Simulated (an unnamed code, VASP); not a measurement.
# Cross-check of ScGa3 between VASP and the unnamed code

One calculation is typed for both programs; each brings its own data sets and cutoff. How far apart do they land? The cell comes out of the VASP series on this material, whose earlier steps may have relaxed, scaled or displaced it; both programs get it as it stands.

Program: the unnamed code. Level of theory: plane waves, with VASP 6.6.1 beside it; relaxation of cell and atoms at PBEsol with D3(BJ). Results are calculated unless marked as measured.

## 1. Set-up

Symmetry: Pm-3m, No. 221, cubic system. The conventional cell has a = 3.988 Å, b = 3.988 Å, c = 3.988 Å, α = 90.00°, β = 90.00°, γ = 90.00°. Nearest to Ga lie 8 Ga at 2.82 Å and 4 Sc at 2.82 Å. Nearest to Sc lie 12 Ga at 2.82 Å. Farther neighbours are not listed.

Structure file:

```xyz
4
Lattice="3.9884 0.0000 0.0000 0.0000 3.9884 0.0000 0.0000 0.0000 3.9884" Properties=species:S:1:pos:R:3 pbc="T T T"
Ga    1.9942    1.9942    0.0000
Ga    1.9942    0.0000    1.9942
Ga    0.0000    1.9942    1.9942
Sc    0.0000    0.0000    0.0000
```

## 2. VASP: relaxation of cell and atoms, PBEsol with D3(BJ)

The relaxed volume is the usual yardstick between codes: its relative difference is about their pressure difference at one cell divided by the bulk modulus.

Lines of VASP's logs that name or quote its potential files are left out.

INCAR reads:

```
SYSTEM = ScGa3
PREC = Accurate
ENCUT = 450
EDIFF = 1E-06
NELM = 100
ISMEAR = 1
SIGMA = 0.15
LREAL = .FALSE.
ALGO = Normal
GGA = PS
IVDW = 12
NBANDS = 31
LASPH = .TRUE.
LORBIT = 11
LWAVE = .FALSE.
LCHARG = .FALSE.
KPAR = 8
IBRION = 2
NSW = 50
ISIF = 3
EDIFFG = -0.006
```

POSCAR reads:

```
ScGa3
1.0
    3.9883855508      0.0000000000      0.0000000000
    0.0000000000      3.9883855508      0.0000000000
    0.0000000000      0.0000000000      3.9883855508
Ga Sc
3 1
Direct
    0.5000000000      0.5000000000      0.0000000000
    0.5000000000      0.0000000000      0.5000000000
    0.0000000000      0.5000000000      0.5000000000
    0.0000000000      0.0000000000      0.0000000000
```

KPOINTS reads:

```
Automatic mesh
0
Gamma
10 10 10
0 0 0
```

The projector-augmented-wave data sets are Ga_d and Sc_sv (PBE family, release 64).

Launch:

```sh
$ mpirun -np 8 vasp_std
```

Numbers of over 12 decimals in the logs are rounded to 6 here.

Output:

```text
[banner, memory and clock lines left out]
running    8 mpi-ranks, on    1 nodes
 distrk:  each k-point on    1 cores,    8 groups
 distr:  one band on    1 cores,    1 groups

 POSCAR found type information on POSCAR GaSc
 POSCAR found :  2 types and       4 ions
|                                                                             |
|           W    W    AA    RRRRR   N    N  II  N    N   GGGG   !!!           |
|           W    W   A  A   R    R  NN   N  II  NN   N  G    G  !!!           |
|           W    W  A    A  R    R  N N  N  II  N N  N  G       !!!           |
|           W WW W  AAAAAA  RRRRR   N  N N  II  N  N N  G  GGG   !            |
|           WW  WW  A    A  R   R   N   NN  II  N   NN  G    G                |
|           W    W  A    A  R    R  N    N  II  N    N   GGGG   !!!           |
|                                                                             |
|     For optimal performance we recommend to set                             |
|       NCORE = 2 up to number-of-cores-per-socket                            |
|     NCORE specifies how many cores store one orbital (NPAR=cpu/NCORE).      |
|     This setting can greatly improve the performance of VASP for DFT.       |
|     The default, NCORE=1 might be grossly inefficient on modern             |
|     multi-core architectures or massively parallel machines. Do your        |
|     Unfortunately you need to use the default for GW and RPA                |
|     calculations (for HF NCORE is supported but not extensively tested      |
|     yet).                                                                   |
|                                                                             |

|                                                                             |
|               ----> ADVICE to this user running VASP <----                  |
|                                                                             |
|     You enforced a specific xc type in the INCAR file but a different       |
|     [... a line on the potential file left out ...]
|     I HOPE YOU KNOW WHAT YOU ARE DOING!                                     |
|                                                                             |

 LDA part: xc-table for (Slater+PW92), standard interpolation
 POSCAR, INCAR and KPOINTS ok, starting setup
 FFT: planning ... GRIDC
 FFT: planning ... GRID_SOFT
 FFT: planning ... GRID
 WAVECAR not read
 entering main loop
       N       E                     dE             d eps       ncg     rms          rms(c)
DAV:   1     0.389009715200E+03    0.38901E+03   -0.21612E+04  3583   0.264E+03
DAV:   2     0.241806304648E+02   -0.36483E+03   -0.35771E+03  3472   0.593E+02
DAV:   3    -0.184702223939E+02   -0.42651E+02   -0.41872E+02  4237   0.173E+02
DAV:   4    -0.198826918536E+02   -0.14125E+01   -0.13939E+01  4356   0.330E+01
DAV:   5    -0.199273843647E+02   -0.44693E-01   -0.44677E-01  4632   0.625E+00    0.970E+00
DAV:   6    -0.189270377725E+02    0.10003E+01   -0.32832E+00  4707   0.163E+01    0.338E+00
DAV:   7    -0.188457582894E+02    0.81279E-01   -0.16387E-01  4034   0.416E+00    0.177E+00
DAV:   8    -0.188221547030E+02    0.23604E-01   -0.54174E-02  4687   0.169E+00    0.207E-01
DAV:   9    -0.188213864610E+02    0.76824E-03   -0.68625E-03  4031   0.991E-01    0.683E-02
DAV:  10    -0.188213318062E+02    0.54655E-04   -0.62682E-04  4668   0.287E-01    0.397E-02
DAV:  11    -0.188213163707E+02    0.15435E-04   -0.18925E-04  4410   0.168E-01    0.806E-03
DAV:  12    -0.188213169675E+02   -0.59680E-06   -0.14745E-05  4411   0.372E-02    0.155E-03
DAV:  13    -0.188213171044E+02   -0.13690E-06   -0.16656E-06  3057   0.132E-02
   1 F= -.20486548E+02 E0= -.20486403E+02  d E =-.204865E+02
 curvature:   0.00 expect dE= 0.000E+00 dE for cont linesearch  0.000E+00
 trial: gam= 0.00000 g(F)=  0.000E+00 g(S)=  0.157E-04 ort = 0.000E+00 (trialstep = 0.100E+01)
 search vector abs. value=  0.157E-04
 reached required accuracy - stopping structural energy minimisation
```

Parts of OUTCAR (step 2):

```text
ion  position               nearest neighbor table
   1  0.500  0.500  0.000-   2 2.82   3 2.82   4 2.82   2 2.82   3 2.82   2 2.82   4 2.82   2 2.82
                             3 2.82   4 2.82   3 2.82   4 2.82
   2  0.500  0.000  0.500-   1 2.82   3 2.82   4 2.82   1 2.82   4 2.82   1 2.82   3 2.82   1 2.82
                             3 2.82   4 2.82   4 2.82   3 2.82
   3  0.000  0.500  0.500-   1 2.82   2 2.82   4 2.82   1 2.82   4 2.82   2 2.82   4 2.82   4 2.82
                             1 2.82   2 2.82   1 2.82   2 2.82
   4  0.000  0.000  0.000-   1 2.82   2 2.82   3 2.82   2 2.82   3 2.82   1 2.82   3 2.82   3 2.82
                             1 2.82   2 2.82   2 2.82   1 2.82

  LATTYP: Found a simple cubic cell.
 ALAT       =     3.9883855508

 Subroutine GETGRP returns: Found 48 space group operations
 (whereof 48 operations were pure point group operations)

The static configuration has the point symmetry O_h .

 Found     56 irreducible k-points:

   k-points           NKPTS =     56   k-points in BZ     NKDIM =     56   number of bands    NBANDS=     31

   dimension x,y,z NGX =    28 NGY =   28 NGZ =   28
   dimension x,y,z NGXF=    56 NGYF=   56 NGZF=   56

   ENCUT  =  450.0 eV  33.07 Ry    5.75 a.u.   6.90  6.90  6.90*2*pi/ulx,y,z

   NELECT =      50.0000    total number of electrons

 k-points in reciprocal lattice and weights: Automatic mesh
   0.00000000  0.00000000  0.00000000       0.001
   0.10000000  0.00000000  0.00000000       0.006
   0.20000000  0.00000000  0.00000000       0.006
   0.30000000  0.00000000  0.00000000       0.006
   0.40000000  0.00000000  0.00000000       0.006
   0.50000000  0.00000000  0.00000000       0.003
   0.10000000  0.10000000  0.00000000       0.012
   0.20000000  0.10000000  0.00000000       0.024
   0.30000000  0.10000000  0.00000000       0.024
[...]
0.50000000  0.50000000  0.40000000       0.006
   0.50000000  0.50000000  0.50000000       0.001

 average (electrostatic) potential at core
       1 -63.1531       2 -63.1531       3 -63.1531       4 -43.2020

 E-fermi :   7.1199

 k-point     1 :       0.0000    0.0000    0.0000
  band No.  band energies     occupation
    ...
     21       3.8629      2.00000
     22       3.8629      2.00000
     23       4.9354      2.00000
     24       4.9354      2.00000
     25       4.9354      2.00000
     26       8.9268     -0.00000
     27       8.9268     -0.00000
     28       8.9268     -0.00000
     29      10.2534      0.00000
     30      11.0764      0.00000
    ...

 k-point     2 :       0.1000    0.0000    0.0000
  band No.  band energies     occupation
    ...
     21       2.9689      2.00000
     22       3.9424      2.00000
     23       4.9660      2.00000
     24       4.9660      2.00000
     25       5.6607      2.00000
     26       8.8326     -0.00000
     27       8.8326     -0.00000
     28       8.9374     -0.00000
     29      10.2752      0.00000
     30      10.5380      0.00000
    ...

 k-point     3 :       0.2000    0.0000    0.0000
  band No.  band energies     occupation
    ...
     21       1.6594      2.00000
     22       4.1819      2.00000
     23       5.0429      2.00000
     24       5.0429      2.00000
     25       6.5699      2.00000
     26       8.6577     -0.00000
     27       8.6577     -0.00000
     28       8.9655     -0.00000
     29       9.0645     -0.00000
     30      10.7972      0.00000
    ...

 Edisp (eV)   -1.66523

  Total       0.02086     0.02086     0.02086    -0.00000    -0.00000    -0.00000
  in kB       0.52686     0.52686     0.52686    -0.00000    -0.00000    -0.00000
  external pressure =        0.53 kB  Pullay stress =        0.00 kB

  energy-cutoff  :      450.00
  volume of cell :       63.44
      direct lattice vectors                 reciprocal lattice vectors
     3.988385551  0.000000000  0.000000000     0.250728017  0.000000000  0.000000000
     0.000000000  3.988385551  0.000000000     0.000000000  0.250728017  0.000000000
     0.000000000  0.000000000  3.988385551     0.000000000  0.000000000  0.250728017

 POSITION                                       TOTAL-FORCE (eV/Angst)
 -----------------------------------------------------------------------------------
      1.99419      1.99419      0.00000         0.000000      0.000000      0.000000
      1.99419      0.00000      1.99419         0.000000      0.000000      0.000000
      0.00000      1.99419      1.99419         0.000000      0.000000      0.000000
      0.00000      0.00000      0.00000         0.000000      0.000000      0.000000
 -----------------------------------------------------------------------------------
    total drift:                                0.000000      0.000000      0.000000

  FREE ENERGIE OF THE ION-ELECTRON SYSTEM (eV)
  ---------------------------------------------------
  free  energy   TOTEN  =       -20.4865484473 eV

  energy  without entropy=      -20.4861128618  energy(sigma->0) =      -20.48640325

 reached required accuracy - stopping structural energy minimisation

 total charge
# of ion       s       p       d       tot
------------------------------------------
    1        0.940   0.799   9.974  11.713
    2        0.940   0.799   9.974  11.713
    3        0.940   0.799   9.974  11.713
    4        2.182   6.150   1.319   9.650
--------------------------------------------------
tot          5.002   8.548  31.240  44.789

[... 3 further parts left out ...]
```

CONTCAR:

```
ScGa3
   1.00000000000000
     3.9883855507999999    0.0000000000000000    0.0000000000000000
     0.0000000000000000    3.9883855507999999    0.0000000000000000
     0.0000000000000000    0.0000000000000000    3.9883855507999999
  Ga              Sc
     3     1
Direct
     0.5000000000000000    0.5000000000000000    0.0000000000000000
     0.5000000000000000    0.0000000000000000    0.5000000000000000
     0.0000000000000000    0.5000000000000000    0.5000000000000000
     0.0000000000000000    0.0000000000000000    0.0000000000000000
```

Dispersion corrections of this kind ignore metallic screening and tend to overbind metals.

## 3. The unnamed code: relaxation of cell and atoms, PBEsol with D3(BJ)

The unnamed code runs on its default PAW (the set named soft_2) files.

The same cell, functional, mesh and smearing now go to the unnamed code, which takes its cutoff from its data sets.

input.yaml reads:

```yaml
crystal:
  lattice:
    - [3.9883855508, 0.0, 0.0]
    - [0.0, 3.9883855508, 0.0]
    - [0.0, 0.0, 3.9883855508]
  atoms:
    - { symbol: Ga, position: [0.5, 0.5, 0.0] }
    - { symbol: Ga, position: [0.5, 0.0, 0.5] }
    - { symbol: Ga, position: [0.0, 0.5, 0.5] }
    - { symbol: Sc, position: [0.0, 0.0, 0.0] }
hamiltonian:
  xc: pbesol
  pseudopotentials: { kind: paw }
  dispersion: d3bj
kpoints:
  mp_grid: { grid: [10, 10, 10] }
scf:
  occupations: { method: methfessel_paxton, width: 0.15 }
relax:
  f_tol: 0.01
  max_steps: 60
  cell: { stress_tol: 0.05 }
output:
  forces: true
  stress: true
```

Launch:

```sh
$ dft run input.yaml --threads 4 --pin off --max-ram 9216MiB --backend cpu --events-out ev --progress --plain --runs-dir out
```

Output:

```text
Engine: dft, aarch64-unknown-linux-gnu
Pseudopotentials: kind: paw
Pseudopotential: Ga, paw, valence charge 13, recommended cutoff 420 eV (normal), Ga.paw
Pseudopotential: Sc, paw, valence charge 11, recommended cutoff 420 eV (normal), Sc.paw
Functional definition: PBEsol
  exchange = pbesol_x
  correlation = pbesol_c
Crystal: 4 atoms, lattice volume = 63.444 Å³
Basis set: ecut = 420 eV, 1237 PW (Γ), exchange–correlation on 54×54×54 points (8 copies of the dense FFT grid, shifted against one another)
Bands: 30, of which v1, the nominal top of the filled ones, is band 25 counted from 1 (24 counted from 0)
Symmetry: 48 space group operations
Space group: Pm-3m (ITA 221), of the structure as read, at distance tolerance 4.0e-5 Å
k-points: 56 of 1000
Non-local potential: Ga, projectors of the file, l = 0: 2, l = 1: 2, l = 2: 3, l = 3: 1
Non-local potential: Sc, projectors of the file, l = 0: 3, l = 1: 2, l = 2: 3, l = 3: 1
PAW form: soft (Blöchl's): semilocal exchange-correlation on the pseudo side does not see the compensation charge
PAW frozen core: Ga, regenerated for the run's functional, and the local potential with it (the file was generated under x = pbe(κ = 0.804, μ = 0.219515), c = pbe(β = 0.066725))
PAW frozen core: Sc, regenerated for the run's functional, and the local potential with it (the file was generated under x = pbe(κ = 0.804, μ = 0.219515), c = pbe(β = 0.066725))
PAW one-centre angular grid: Ga, 590 points (default); XC on 64 Gauss nodes
PAW one-centre angular grid: Sc, 590 points (default); XC on 64 Gauss nodes
Initial density: superposition of atomic densities (neutral atoms: chi_scale 0, normalization atom), corrected by the library's trained network
Initial wavefunctions: pseudopotential atomic-orbital guess
Functional: x = pbesol(κ = 0.804, μ = 0.123457), c = pbesol(β = 0.046)
SCF iter   1: F=—  HF=-13344.824323 eV  |F-HF|=—  |Δ(HF+E_count)|=         —  Δρ=3.70e-3  dr2=1.85e-2  ethr=1.77e-3  ⟨swp⟩=5.3  Hψ=6255  notcnv=0
preconditioner: auto → Kerker (q_TF=auto, 2.622 Å⁻¹)  [metal: Δε(μ)=0.017 eV  Ē_g=16.111 eV  σ=0.150 eV  W_gap=0.09  n_scr=18 (ndim 8)  ℏωp=32.3 eV  f_vac=0.000  D(μ)=1.59/eV (n_scr^D=6)]
SCF iter   2: F=—  HF=-13344.820457 eV  |F-HF|=—  |Δ(HF+E_count)|=   3.87e-3  S|Δr|=    0.00e0  Δρ=2.15e-3  dr2=7.10e-3  ethr=3.71e-5  ⟨swp⟩=2.1  Hψ=3284  notcnv=0
SCF iter   3: F=—  HF=-13344.818798 eV  |F-HF|=—  |Δ(HF+E_count)|=   1.66e-3  S|Δr|=    0.00e0  Δρ=1.30e-3  dr2=2.26e-3  ethr=1.42e-5  ⟨swp⟩=2.5  Hψ=2861  notcnv=0
SCF iter   4: F=—  HF=-13344.817964 eV  |F-HF|=—  |Δ(HF+E_count)|=   8.33e-4  S|Δr|=    0.00e0  Δρ=2.46e-4  dr2=3.62e-5  ethr=4.53e-6  ⟨swp⟩=2.0  Hψ=2633  notcnv=0
SCF iter   5: F=—  HF=-13344.817930 eV  |F-HF|=—  |Δ(HF+E_count)|=   3.42e-5  S|Δr|=    0.00e0  Δρ=8.44e-5  dr2=3.46e-6  ethr=7.23e-8  ⟨swp⟩=2.2  Hψ=2295  notcnv=0
SCF iter   6: F=—  HF=-13344.817930 eV  |F-HF|=—  |Δ(HF+E_count)|=   5.30e-7  S|Δr|=    0.00e0  Δρ=2.06e-5  dr2=2.59e-7  ethr=6.91e-9  ⟨swp⟩=2.0  Hψ=3051  notcnv=0
SCF iter   7: F=-13344.817930 eV  HF=-13344.817930 eV  |F-HF|=1.42e-9  |Δ(HF+E_count)|=  4.80e-10  S|Δr|=    0.00e0  Δρ=6.63e-6  dr2=2.33e-8  ethr=2.00e-10  ⟨swp⟩=4.0  Hψ=5672  notcnv=0
SCF 1 converged in 7 iterations: F = -13344.817930 eV  dr2 = 2.33e-8
  greatest PAW one-centre occupation: 0.998 electrons in one spin orbital (limit 2), on the Sc atom at site 3 (counted from 0), in its partial waves of l = 0
relax step   1: F+E_penalty+E_count = -13344.81792956 eV  Δ(F+E_penalty+E_count) = +0.000e0 eV  max|allowed force component| = 1.028e-28 eV/Å  Δτ_max = 0.0000 Å  P = -0.073 GPa  Ω = 63.444 Å³  (7 SCF iters, dr2 threshold 1.00e-7 eV, accepted)
[...]
relax step   2: F+E_penalty+E_count = -13344.81795902 eV  Δ(F+E_penalty+E_count) = -2.945e-5 eV  max|allowed force component| = 3.353e-30 eV/Å  Δτ_max = 0.0000 Å  P = +0.018 GPa  Ω = 63.381 Å³  energy of the carried Pulay correction = +1.857e-5 eV  (5 SCF iters, dr2 threshold 1.34e-8 eV, accepted)
[...]
relax step   3: F+E_penalty+E_count = -13344.81794748 eV  Δ(F+E_penalty+E_count) = +1.154e-5 eV  max|allowed force component| = 6.607e-30 eV/Å  Δτ_max = 0.0000 Å  P = +0.018 GPa  Ω = 63.381 Å³  stress off target by 1.76e-2 GPa  SCF on the basis re-selected at this cell (its energy is not comparable with the rows above)  (4 SCF iters)
basis re-selected at this cell: Δ(F+E_penalty+E_count) = +1.154e-5 eV, ΔP = -0.000 GPa vs the last step (what re-selecting the basis moved, of the pressure what is left beyond the Pulay correction that the steps carried, after the strain that the cell walked since its last selection, with what the two solves' SCF thresholds leave and, on support functions, any second-order correction that the steps lacked; it is no m [...]
SCF converged after 4 iterations
Stability not checked: this state was not tested for a lower state beside it, because cold or Methfessel-Paxton smearing, or corrected tetrahedra, fill the levels in a way that the test cannot read (fill_not_monotonic; see scf.lower_state_search)
Free energy (F): -13344.817947 eV
Harris-Foulkes:  -13344.817947 eV  (|F-HF|=1.27e-11)
Internal energy: -13344.817508 eV  (E = F + TS)
E sigma→0 (E₀):  -13344.817838 eV
Entropy (-TS):   -0.000440 eV (-0.110 meV/atom)
Fermi energy:    13.020989 eV
--- Per-component energies (eV) ---
  E_band       = -116.339158
  E_kinetic    = 617.044743
  E_local      = -5646.264123  (includes V_loc(G=0)·N_el)
  E_nonlocal   = 1356.288350
  E_hartree    = 2602.923946
  E_xc         = -315.206470
  E_vxc        = -310.937065  (∫ρ·V_xc dr)
  E_paw        = -6773.871005  (= ΣΔE_a)
  E_vpaw       = -1338.318819  (= ΣTr[D̂ρ^β])
  E_aug_tail   = -0.000300  (compensation charges beyond the density's cutoff)
  E_ewald      = -5186.783208
  E_disp       = -1.667400  (pairwise vdW)
  E_core_change = 2.717959  (= ΣΔE_core)
  E_smearing   = -0.000440  (= −TS)
  E_closure    = -0.000000  (closes the sum)
  Σ components = -13344.817947   (vs F -13344.817947, Δ=0.00e0)
--- Forces (eV/Å), atoms counted from 1 ---
  atom   1  Ga     0.00000000    -0.00000000     0.00000000
  atom   2  Ga     0.00000000     0.00000000     0.00000000
  atom   3  Ga     0.00000000     0.00000000     0.00000000
  atom   4  Sc     0.00000000    -0.00000000     0.00000000
  max |Σ_I F_I| component: 1.58e-29 eV/Å
--- Stress (GPa, compression-positive) ---
        0.017564      -0.000000      -0.000000
       -0.000000       0.017564       0.000000
       -0.000000       0.000000       0.017564
  P = ⅓ Tr σ = 0.0176 GPa (0.176 kbar)
--- Relaxed structure (2 steps of the walk, 2 accepted, 1 SCFs on fresh bases) ---
  F+E_penalty+E_count = -13344.81794748 eV   max|allowed force component| = 6.607e-30 eV/Å   (the final SCF, on the basis selected at the relaxed cell)
  cell:  # Å, volume = 63.3814 Å³
    - [3.987071, 0, 0]
    - [0, 3.987071, 0.0]
    - [0, 0.0, 3.987071]
  atoms:
    - { symbol: Ga, position: [0.5, 0.5, 0] }
    - { symbol: Ga, position: [0.5, 0, 0.5] }
    - { symbol: Ga, position: [0, 0.5, 0.5] }
    - { symbol: Sc, position: [0, 0, 0] }
```

Run time: 4.4 s. Hardware: 4 threads of Arm Neoverse V1, shared host; peak memory 0.43 GiB; 16 s of CPU time.

## 4. Comparison

Known differences besides the PAW data sets themselves: both relaxations stop at a tolerance, which leaves soft axes loose, and VASP keeps its plane-wave basis; the cutoff is 420 eV in the unnamed code and 450 eV in VASP; the unnamed code makes its cores anew for this functional, VASP keeps those of its PBE data sets; the unnamed code adds a Pulay correction to the stress that steers its cell, VASP none. Total energies have different zeros and are not compared.

Compared:

```
                                         quantity  unnamed  VASP  difference
                                      volume (Å³)   63.38  63.44     -0.10 %
edge a after relaxation, in the typed setting (Å)   3.987  3.988     -0.03 %
```

The walks stopped with 0.02 GPa left in the unnamed code and 0.05 GPa in VASP; each walk ends within a tolerance, so the volume difference is uncertain by about these residues over the bulk modulus, most in soft cells.

## 5. What came out

```
difference in volume (relaxation of cell and atoms, PBEsol with D3(BJ)) : -0.099 %
```

In words: The difference in volume is -0.099 % (relaxation of cell and atoms, PBEsol with D3(BJ)), within the 1.2 % picked in this series as the mark of a large difference, as far as the stopping tolerances let one tell. How closely two codes agree says nothing of how well the functional describes the real material.

[Lines on the potential files, build, host, timing and source positions are cut from VASP's logs without a mark.]

[Logs are printed without paths, hosts, clocks, repeated set-up lines and the standing remarks that a program may print on its own settings, such as how far it seeks lower states.]

[Hosts, paths, dates, database ids (printed as entryN), source tags and the programs' standing remarks are cut or masked in the printed files.]
